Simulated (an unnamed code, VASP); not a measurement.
# LiH: VASP beside the unnamed code

Wanted: the spread between two codes on one cell, functional and k mesh. The cell is taken from a series of runs on this material, whose earlier steps may have relaxed, scaled, displaced or heated it; both programs get it as it stands.

Main program and level: unnamed code; plane waves, with VASP 6.6.1 beside it; PBE.

### Step 1. The starting structure

It takes space group Fm-3m (No. 225, cubic). Conventional cell: a = 4.007 Å, b = 4.007 Å, c = 4.007 Å, α = 90.00°, β = 90.00°, γ = 90.00°. Nearest to Li lie 6 H at 2.00 Å. Nearest to H lie 6 Li at 2.00 Å. Farther neighbours are not listed.

### Step 2. VASP: zone-centre phonons, PBE

Second derivatives magnify differences that forces hide, and they need a tight electronic threshold.

Lines of VASP's logs that name or quote its potential files are left out.

Contents of INCAR:

```
SYSTEM = LiH
PREC = Accurate
ENCUT = 750
EDIFF = 1E-08
NELM = 120
ISMEAR = 0
SIGMA = 0.01
LREAL = .FALSE.
ALGO = Normal
GGA = PE
NBANDS = 8
LORBIT = 11
LWAVE = .FALSE.
LCHARG = .FALSE.
ISIF = 2
IBRION = 8
LEPSILON = .TRUE.
LASPH = .TRUE.
GGA_COMPAT = .FALSE.
EFERMI = MIDGAP
```

Contents of POSCAR:

```
LiH
1.0
   -2.0035168350      0.0000000000      2.0035168350
    0.0000000000      2.0035168350      2.0035168350
   -2.0035168350      2.0035168350      0.0000000000
Li H
1 1
Direct
    0.0000000000      0.0000000000      0.0000000000
    0.5000000000      0.5000000000      0.5000000000
```

Contents of KPOINTS:

```
Automatic mesh
0
Gamma
8 8 8
0 0 0
```

Potentials, in the order of the species: Li_sv and H (PBE family, release 64).

On the command line:

```
mpirun -np 1 vasp_std
```

Numbers of over 12 decimals in the logs are rounded to 6 here.

Log:

```text
[banner, memory and clock lines left out]
running    1 mpi-ranks, on    1 nodes
 distrk:  each k-point on    1 cores,    1 groups
 distr:  one band on    1 cores,    1 groups

 POSCAR found type information on POSCAR LiH
 POSCAR found :  2 types and       2 ions
 LDA part: xc-table for (Slater+PW92), standard interpolation
 POSCAR, INCAR and KPOINTS ok, starting setup
 FFT: planning ... GRIDC
 FFT: planning ... GRID_SOFT
 FFT: planning ... GRID
 WAVECAR not read
 entering main loop
       N       E                     dE             d eps       ncg     rms          rms(c)
DAV:   1    -0.120431754284E+01   -0.12043E+01   -0.18657E+03   472   0.584E+02
DAV:   2    -0.625673606601E+01   -0.50524E+01   -0.50524E+01   648   0.576E+01
DAV:   3    -0.636917805642E+01   -0.11244E+00   -0.11244E+00   592   0.734E+00
DAV:   4    -0.636985298820E+01   -0.67493E-03   -0.67493E-03   664   0.524E-01
DAV:   5    -0.636985626000E+01   -0.32718E-05   -0.32718E-05   632   0.191E-02    0.288E+00
DAV:   6    -0.618642827487E+01    0.18343E+00   -0.15663E-01   496   0.136E+00    0.144E+00
DAV:   7    -0.612503562848E+01    0.61393E-01   -0.20133E-01   544   0.175E+00    0.218E-01
DAV:   8    -0.612682213347E+01   -0.17865E-02   -0.41844E-03   544   0.477E-01    0.400E-02
DAV:   9    -0.612678298389E+01    0.39150E-04   -0.14775E-04   664   0.555E-02    0.682E-03
DAV:  10    -0.612678113094E+01    0.18529E-05   -0.44669E-06   560   0.168E-02    0.217E-03
DAV:  11    -0.612678088408E+01    0.24686E-06   -0.19718E-07   760   0.191E-03    0.468E-04
DAV:  12    -0.612678087807E+01    0.60099E-08   -0.63637E-09   568   0.710E-04
   1 F= -.61267809E+01 E0= -.61267809E+01  d E =0.000000E+00
 Linear response reoptimize wavefunctions to high precision
DAV:   1    -0.612678086381E+01    0.14263E-07   -0.39944E-09   624   0.356E-04
DAV:   2    -0.612678086381E+01   -0.71623E-11   -0.72164E-11   376   0.639E-05
 Linear response G [H, r] |phi>, progress :
  Direction:   1
       N       E                     dE             d eps       ncg     rms
RMM:   1    -0.737778744451E+01   -0.73778E+01    0.85224E+02   617   0.267E+02
RMM:   2    -0.112409011084E+02   -0.38631E+01   -0.58509E+00   970   0.137E+01
RMM:   3    -0.113648631921E+02   -0.12396E+00   -0.43868E-01  1036   0.355E+00
RMM:   4    -0.113731298867E+02   -0.82667E-02   -0.21614E-02  1029   0.893E-01
RMM:   5    -0.113736793449E+02   -0.54946E-03   -0.27594E-03  1024   0.310E-01
RMM:   6    -0.113737394842E+02   -0.60139E-04   -0.20788E-04  1044   0.104E-01
RMM:   7    -0.113737443187E+02   -0.48345E-05   -0.25580E-05  1058   0.363E-02
RMM:   8    -0.113737446995E+02   -0.38078E-06   -0.20357E-05  1035   0.857E-03
RMM:   9    -0.113737447379E+02   -0.38372E-07   -0.14503E-05  1017   0.277E-03
RMM:  10    -0.113737447069E+02    0.30919E-07   -0.60717E-07   941   0.476E-04
RMM:  11    -0.113737447046E+02    0.23579E-08   -0.69364E-07   850   0.171E-04
RMM:  12    -0.113737447046E+02   -0.51342E-10   -0.20353E-06   757   0.632E-05
RMM:  13    -0.113737446930E+02    0.11635E-07   -0.35183E-11   686   0.272E-05
RMM:  14    -0.113737446930E+02    0.15797E-10    0.13572E-10   617   0.205E-05
 Linear response G [H, r] |phi>, progress :
  Direction:   2
       N       E                     dE             d eps       ncg     rms
RMM:   1    -0.895707921619E+01   -0.89571E+01    0.56037E+02   620   0.213E+02
RMM:   2    -0.129792229530E+02   -0.40221E+01   -0.47432E+00   972   0.126E+01
RMM:   3    -0.131164210536E+02   -0.13720E+00   -0.38539E-01  1041   0.325E+00
RMM:   4    -0.131227278045E+02   -0.63068E-02   -0.15547E-02  1025   0.824E-01
RMM:   5    -0.131230688354E+02   -0.34103E-03   -0.11900E-03  1025   0.267E-01
RMM:   6    -0.131230957638E+02   -0.26928E-04   -0.16327E-04  1021   0.956E-02
RMM:   7    -0.131230986733E+02   -0.29095E-05   -0.21337E-05  1041   0.327E-02
RMM:   8    -0.131230989370E+02   -0.26370E-06   -0.63536E-06  1037   0.914E-03
RMM:   9    -0.131230990061E+02   -0.69130E-07   -0.74244E-06  1023   0.302E-03
RMM:  10    -0.131230990089E+02   -0.28043E-08   -0.72662E-06   975   0.491E-04
RMM:  11    -0.131230989255E+02    0.83415E-07   -0.21641E-06   852   0.174E-04
RMM:  12    -0.131230989256E+02   -0.56833E-10   -0.23273E-06   798   0.692E-05
RMM:  13    -0.131230989016E+02    0.23986E-07   -0.73182E-07   718   0.326E-05
RMM:  14    -0.131230989016E+02   -0.88995E-12   -0.52138E-07   650   0.230E-05
RMM:  15    -0.131230989016E+02   -0.70521E-12   -0.29263E-07   608   0.210E-05
RMM:  16    -0.131230989016E+02   -0.15810E-12   -0.20779E-07   585   0.207E-05
RMM:  17    -0.131230989016E+02   -0.27889E-12    0.77813E-13   536   0.206E-05
 Linear response G [H, r] |phi>, progress :
  Direction:   3
       N       E                     dE             d eps       ncg     rms
RMM:   1    -0.101432067142E+02   -0.10143E+02    0.74754E+02   623   0.247E+02
RMM:   2    -0.152541359612E+02   -0.51109E+01   -0.42712E+00   904   0.127E+01
[...]
RMM:  11    -0.619913957126E-01    0.30470E-08   -0.27902E-06   727   0.654E-05
RMM:  12    -0.619913818388E-01    0.13874E-07   -0.43214E-07   612   0.305E-05
RMM:  13    -0.619913819265E-01   -0.87738E-10   -0.76153E-08   561   0.224E-05
 change of polarisation eV/A/(eV/A) component  1 :     0.124     0.104    -0.120
 dielectric tensor                  component  1 :     2.395     1.169    -1.348
[...]
Linear response to external field, progress :
  Direction:   1
       N       E                     dE             d eps       ncg     rms          rms(c)
RMM:   1    -0.135661128289E+00   -0.13566E+00   -0.21300E-01  2014   0.346E+00
RMM:   2    -0.153079176088E+00   -0.17418E-01   -0.97705E-03  1958   0.685E-01    0.501E-01
RMM:   3    -0.156708881594E+00   -0.36297E-02   -0.34059E-03  2005   0.373E-01    0.305E-01
RMM:   4    -0.172909906776E+00   -0.16201E-01   -0.24713E-03  1836   0.356E-01    0.255E-02
RMM:   5    -0.174566378702E+00   -0.16565E-02   -0.25268E-04  2046   0.105E-01    0.824E-03
RMM:   6    -0.174469470245E+00    0.96908E-04   -0.24158E-05  2089   0.227E-02    0.143E-03
RMM:   7    -0.174444188869E+00    0.25281E-04   -0.44652E-05  2135   0.666E-03    0.317E-04
RMM:   8    -0.174441940582E+00    0.22483E-05   -0.39420E-06  2209   0.215E-03    0.272E-05
RMM:   9    -0.174441120307E+00    0.82027E-06   -0.58957E-06  2173   0.732E-04    0.173E-05
RMM:  10    -0.174440571068E+00    0.54924E-06   -0.11403E-05  2038   0.247E-04    0.502E-06
 change of polarisation eV/A/(eV/A) component  1 :     0.308     0.042    -0.007
 dielectric tensor                  component  1 :     4.468     0.478    -0.077
 Linear response to external field, progress :
  Direction:   2
       N       E                     dE             d eps       ncg     rms          rms(c)
RMM:   1    -0.135661128381E+00   -0.13566E+00   -0.21300E-01  2013   0.346E+00
RMM:   2    -0.153079177786E+00   -0.17418E-01   -0.97702E-03  1958   0.685E-01    0.501E-01
RMM:   3    -0.156708868881E+00   -0.36297E-02   -0.34054E-03  2007   0.373E-01    0.305E-01
RMM:   4    -0.172909878770E+00   -0.16201E-01   -0.24701E-03  1832   0.356E-01    0.255E-02
RMM:   5    -0.174566473497E+00   -0.16566E-02   -0.25270E-04  2052   0.105E-01    0.824E-03
RMM:   6    -0.174469535193E+00    0.96938E-04   -0.24435E-05  2085   0.227E-02    0.143E-03
RMM:   7    -0.174444270274E+00    0.25265E-04   -0.38633E-05  2137   0.664E-03    0.316E-04
RMM:   8    -0.174441912977E+00    0.23573E-05   -0.51682E-06  2197   0.215E-03    0.266E-05
RMM:   9    -0.174441122696E+00    0.79028E-06   -0.41686E-06  2158   0.743E-04    0.162E-05
RMM:  10    -0.174440663399E+00    0.45930E-06   -0.19946E-05  2046   0.285E-04    0.517E-06
 change of polarisation eV/A/(eV/A) component  2 :     0.067     0.308    -0.046
 dielectric tensor                  component  2 :     0.754     4.468    -0.515
 Linear response to external field, progress :
  Direction:   3
       N       E                     dE             d eps       ncg     rms          rms(c)
RMM:   1    -0.135661128290E+00   -0.13566E+00   -0.21300E-01  2004   0.346E+00
RMM:   2    -0.153079176272E+00   -0.17418E-01   -0.97705E-03  1955   0.685E-01    0.501E-01
RMM:   3    -0.156708894966E+00   -0.36297E-02   -0.34059E-03  1998   0.373E-01    0.305E-01
RMM:   4    -0.172909926474E+00   -0.16201E-01   -0.24712E-03  1830   0.356E-01    0.255E-02
RMM:   5    -0.174566358499E+00   -0.16564E-02   -0.25271E-04  2040   0.105E-01    0.824E-03
RMM:   6    -0.174469472565E+00    0.96886E-04   -0.24434E-05  2086   0.227E-02    0.143E-03
RMM:   7    -0.174444278038E+00    0.25195E-04   -0.43105E-05  2134   0.664E-03    0.318E-04
RMM:   8    -0.174441922014E+00    0.23560E-05   -0.43109E-06  2213   0.215E-03    0.270E-05
RMM:   9    -0.174440995797E+00    0.92622E-06   -0.82916E-06  2153   0.785E-04    0.164E-05
RMM:  10    -0.174440626972E+00    0.36883E-06   -0.34138E-05  1966   0.349E-04    0.782E-06
 change of polarisation eV/A/(eV/A) component  3 :     0.016    -0.001     0.308
 dielectric tensor                  component  3 :     0.176    -0.010     4.468
 Linear response DOF=           2
 Linear response progress:
  Degree of freedom:   1/  2
       N       E                     dE             d eps       ncg     rms          rms(c)
RMM:   1    -0.170210473155E+00   -0.17021E+00    0.52803E+00  1193   0.231E+01
RMM:   2    -0.177417281384E+00   -0.72068E-02   -0.12138E-02  1618   0.983E-01    0.661E-02
RMM:   3    -0.177447320939E+00   -0.30040E-04   -0.96380E-04  1951   0.252E-01    0.325E-02
RMM:   4    -0.177416477993E+00    0.30843E-04   -0.10086E-04  1953   0.906E-02    0.796E-03
RMM:   5    -0.177424422297E+00   -0.79443E-05   -0.19739E-05  1985   0.383E-02    0.141E-03
RMM:   6    -0.177463909615E+00   -0.39487E-04   -0.41963E-06  2030   0.167E-02    0.836E-04
RMM:   7    -0.177493305826E+00   -0.29396E-04   -0.15981E-07  1973   0.316E-03    0.336E-04
RMM:   8    -0.177483206736E+00    0.10099E-04   -0.14072E-07  2044   0.103E-03    0.145E-04
RMM:   9    -0.177485834992E+00   -0.26283E-05   -0.15223E-07  2202   0.340E-04    0.359E-06
RMM:  10    -0.177485820585E+00    0.14406E-07   -0.36126E-07  2358   0.122E-04    0.280E-06
RMM:  11    -0.177485892143E+00   -0.71557E-07   -0.10972E-07  2310   0.430E-05    0.181E-06
RMM:  12    -0.177485898318E+00   -0.61750E-08   -0.25249E-08  2355   0.177E-05    0.130E-06
 first order change of Fermi-energy  -0.40879E-03
 force on displaced ion       1 direction 1 :  -1.108   0.000   0.000
 Born effective charge ion    1 direction 1 :   1.024   0.000   0.000
 Linear response progress:
  Degree of freedom:   2/  2
       N       E                     dE             d eps       ncg     rms          rms(c)
RMM:   1    -0.163943012426E-01   -0.16394E-01   -0.65568E-03  1990   0.562E-01
RMM:   2    -0.166833723643E-01   -0.28907E-03   -0.43446E-04  1891   0.898E-02    0.988E-02
RMM:   3    -0.172566397964E-01   -0.57327E-03   -0.51699E-05  1899   0.355E-02    0.586E-02
RMM:   4    -0.184541961542E-01   -0.11976E-02   -0.31408E-05  1795   0.359E-02    0.228E-03
RMM:   5    -0.184728210283E-01   -0.18625E-04   -0.15490E-06  2051   0.700E-03    0.109E-03
RMM:   6    -0.184656484297E-01    0.71726E-05   -0.12507E-07  1974   0.227E-03    0.594E-05
RMM:   7    -0.184659649978E-01   -0.31657E-06   -0.13220E-08  2122   0.543E-04    0.399E-05
RMM:   8    -0.184652864650E-01    0.67853E-06   -0.20319E-08  2136   0.179E-04    0.896E-06
RMM:   9    -0.184653036719E-01   -0.17207E-07   -0.36618E-08  2217   0.575E-05    0.423E-06
RMM:  10    -0.184652553620E-01    0.48310E-07   -0.76558E-08  2219   0.213E-05    0.519E-07
RMM:  11    -0.184652617632E-01   -0.64013E-08   -0.31687E-08  2270   0.710E-06    0.348E-07
 first order change of Fermi-energy   0.10245E-02
 force on displaced ion       2 direction 1 :  -1.101   0.000   0.000
 Born effective charge ion    2 direction 1 :  -1.028   0.000   0.000
 Born effective charges drift removed
 Linear response finished
```

Parts of OUTCAR (step 2):

```text
ion  position               nearest neighbor table
   1  0.000  0.000  0.000-
   2  0.500  0.500  0.500-

  LATTYP: Found a face centered cubic cell.
 ALAT       =     4.0070336700

 Subroutine GETGRP returns: Found 48 space group operations
 (whereof 48 operations were pure point group operations)

The static configuration has the point symmetry O_h .

 Found     29 irreducible k-points:

   k-points           NKPTS =     29   k-points in BZ     NKDIM =     29   number of bands    NBANDS=      8

   dimension x,y,z NGX =    28 NGY =   28 NGZ =   28
   dimension x,y,z NGXF=    56 NGYF=   56 NGZF=   56

   ENCUT  =  750.0 eV  55.12 Ry    7.42 a.u.   6.33  6.33  6.33*2*pi/ulx,y,z

   NELECT =       4.0000    total number of electrons

 k-points in reciprocal lattice and weights: Automatic mesh
   0.00000000  0.00000000  0.00000000       0.002
   0.12500000  0.00000000  0.00000000       0.016
   0.25000000  0.00000000  0.00000000       0.016
   0.37500000  0.00000000  0.00000000       0.016
   0.50000000  0.00000000  0.00000000       0.008
   0.12500000  0.12500000  0.00000000       0.012
   0.25000000  0.12500000  0.00000000       0.047
   0.37500000  0.12500000  0.00000000       0.047
   0.50000000  0.12500000  0.00000000       0.047
[...]
-0.37500000  0.50000000  0.12500000       0.023
  -0.25000000  0.50000000  0.25000000       0.012

 average (electrostatic) potential at core
       1 -63.2285       2 -33.9632

  Total       -0.0189044     -0.0189044     -0.0189044      0.0000000     -0.0000000      0.0000000
  in kB       -1.8830638     -1.8830638     -1.8830638      0.0000000     -0.0000000      0.0000000
  external PRESSURE =      -1.8830638 kB  Pullay stress =       0.0000000 kB

  energy-cutoff  :      750.00
  volume of cell :       16.08
      direct lattice vectors                 reciprocal lattice vectors
    -2.003516835  0.000000000  2.003516835    -0.249561167 -0.249561167  0.249561167
     0.000000000  2.003516835  2.003516835     0.249561167  0.249561167  0.249561167
    -2.003516835  2.003516835  0.000000000    -0.249561167  0.249561167 -0.249561167

 POSITION                                       TOTAL-FORCE (eV/Angst)
 -----------------------------------------------------------------------------------
      0.00000      0.00000      0.00000         0.000000     -0.000000      0.000000
     -2.00352      2.00352      2.00352        -0.000000      0.000000     -0.000000
 -----------------------------------------------------------------------------------
    total drift:                               -0.000000      0.000000      0.000000

 MACROSCOPIC STATIC DIELECTRIC TENSOR (including local field effects in DFT)
 ------------------------------------------------------
           4.467790    -0.000000    -0.000000
          -0.000000     4.467790    -0.000000
           0.000000     0.000000     4.467790
 ------------------------------------------------------

 PIEZOELECTRIC TENSOR (including local field effects)  for field in x, y, z        (C/m^2)
          XX          YY          ZZ          XY          YZ          ZX
  --------------------------------------------------------------------------------
  x     0.00000     0.00000     0.00000     0.00000     0.00000     0.00000
  y     0.00000     0.00000     0.00000     0.00000     0.00000     0.00000
  z     0.00000     0.00000     0.00000     0.00000     0.00000     0.00000

 BORN EFFECTIVE CHARGES (including local field effects) (in |e|, cummulative output)
 ---------------------------------------------------------------------------------
 ion    1
    1     1.02618    -0.00000    -0.00000
    2     0.00000     1.02618    -0.00000
    3    -0.00000     0.00000     1.02618
 ion    2
    1    -1.02618     0.00000     0.00000
    2    -0.00000    -1.02618     0.00000
    3     0.00000     0.00000    -1.02618

 Eigenvectors and eigenvalues of the dynamical matrix
 ----------------------------------------------------

   1 f  =   17.542637 THz   110.223642 2PiTHz  585.159400 cm-1    72.550486 meV
             X         Y         Z           dx          dy          dz
      0.000000  0.000000  0.000000     0.354297    0.000000   -0.000000
     -2.003517  2.003517  2.003517    -0.935133    0.000000   -0.000000

   2 f  =   17.542637 THz   110.223642 2PiTHz  585.159400 cm-1    72.550486 meV
             X         Y         Z           dx          dy          dz
      0.000000  0.000000  0.000000     0.000000   -0.354297    0.000000
     -2.003517  2.003517  2.003517     0.000000    0.935133    0.000000

   3 f  =   17.542637 THz   110.223642 2PiTHz  585.159400 cm-1    72.550486 meV
             X         Y         Z           dx          dy          dz
      0.000000  0.000000  0.000000     0.000000    0.000000   -0.354297
     -2.003517  2.003517  2.003517     0.000000   -0.000000    0.935133

   4 f/i=    0.018090 THz     0.113664 2PiTHz    0.603423 cm-1     0.074815 meV
             X         Y         Z           dx          dy          dz
      0.000000  0.000000  0.000000     0.039707   -0.175756   -0.917609
     -2.003517  2.003517  2.003517     0.015044   -0.066589   -0.347658

   5 f/i=    0.018090 THz     0.113664 2PiTHz    0.603423 cm-1     0.074815 meV
             X         Y         Z           dx          dy          dz
      0.000000  0.000000  0.000000    -0.803586    0.462088   -0.123280
     -2.003517  2.003517  2.003517    -0.304457    0.175073   -0.046707

   6 f/i=    0.018090 THz     0.113664 2PiTHz    0.603423 cm-1     0.074815 meV
             X         Y         Z           dx          dy          dz
      0.000000  0.000000  0.000000    -0.476599   -0.793762    0.131411
     -2.003517  2.003517  2.003517    -0.180571   -0.300735    0.049788

 MACROSCOPIC STATIC DIELECTRIC TENSOR IONIC CONTRIBUTION
 ------------------------------------------------------
          10.725490    -0.000000     0.000000
          -0.000000    10.725490    -0.000000
           0.000000    -0.000000    10.725490
 ------------------------------------------------------

 ELASTIC MODULI CONTR FROM IONIC RELAXATION (kBar)
 Direction    XX          YY          ZZ          XY          YZ          ZX
 --------------------------------------------------------------------------------
 XX           0.0000      0.0000      0.0000      0.0000      0.0000      0.0000
 YY           0.0000      0.0000      0.0000      0.0000      0.0000      0.0000
 ZZ           0.0000      0.0000      0.0000      0.0000      0.0000      0.0000
 XY           0.0000      0.0000      0.0000      0.0000      0.0000      0.0000
 YZ           0.0000      0.0000      0.0000      0.0000      0.0000      0.0000
 ZX           0.0000      0.0000      0.0000      0.0000      0.0000      0.0000
 --------------------------------------------------------------------------------

 PIEZOELECTRIC TENSOR IONIC CONTR  for field in x, y, z        (C/m^2)
          XX          YY          ZZ          XY          YZ          ZX
  --------------------------------------------------------------------------------
  x     0.00000     0.00000     0.00000     0.00000     0.00000     0.00000
  y     0.00000     0.00000     0.00000     0.00000     0.00000     0.00000
  z     0.00000     0.00000     0.00000     0.00000     0.00000     0.00000
```

(Continued in part 2 of 2.)

[Lines on the potential files, build, host, timing and source positions are cut from VASP's logs without a mark.]

[Logs are printed without paths, hosts, clocks, repeated set-up lines and the standing remarks that a program may print on its own settings, such as how far it seeks lower states.]

[Hosts, paths, dates, database ids (printed as entryN), source tags and the programs' standing remarks are cut or masked in the printed files.]

[VASP runs that did not converge can be left out without a line of their own.]
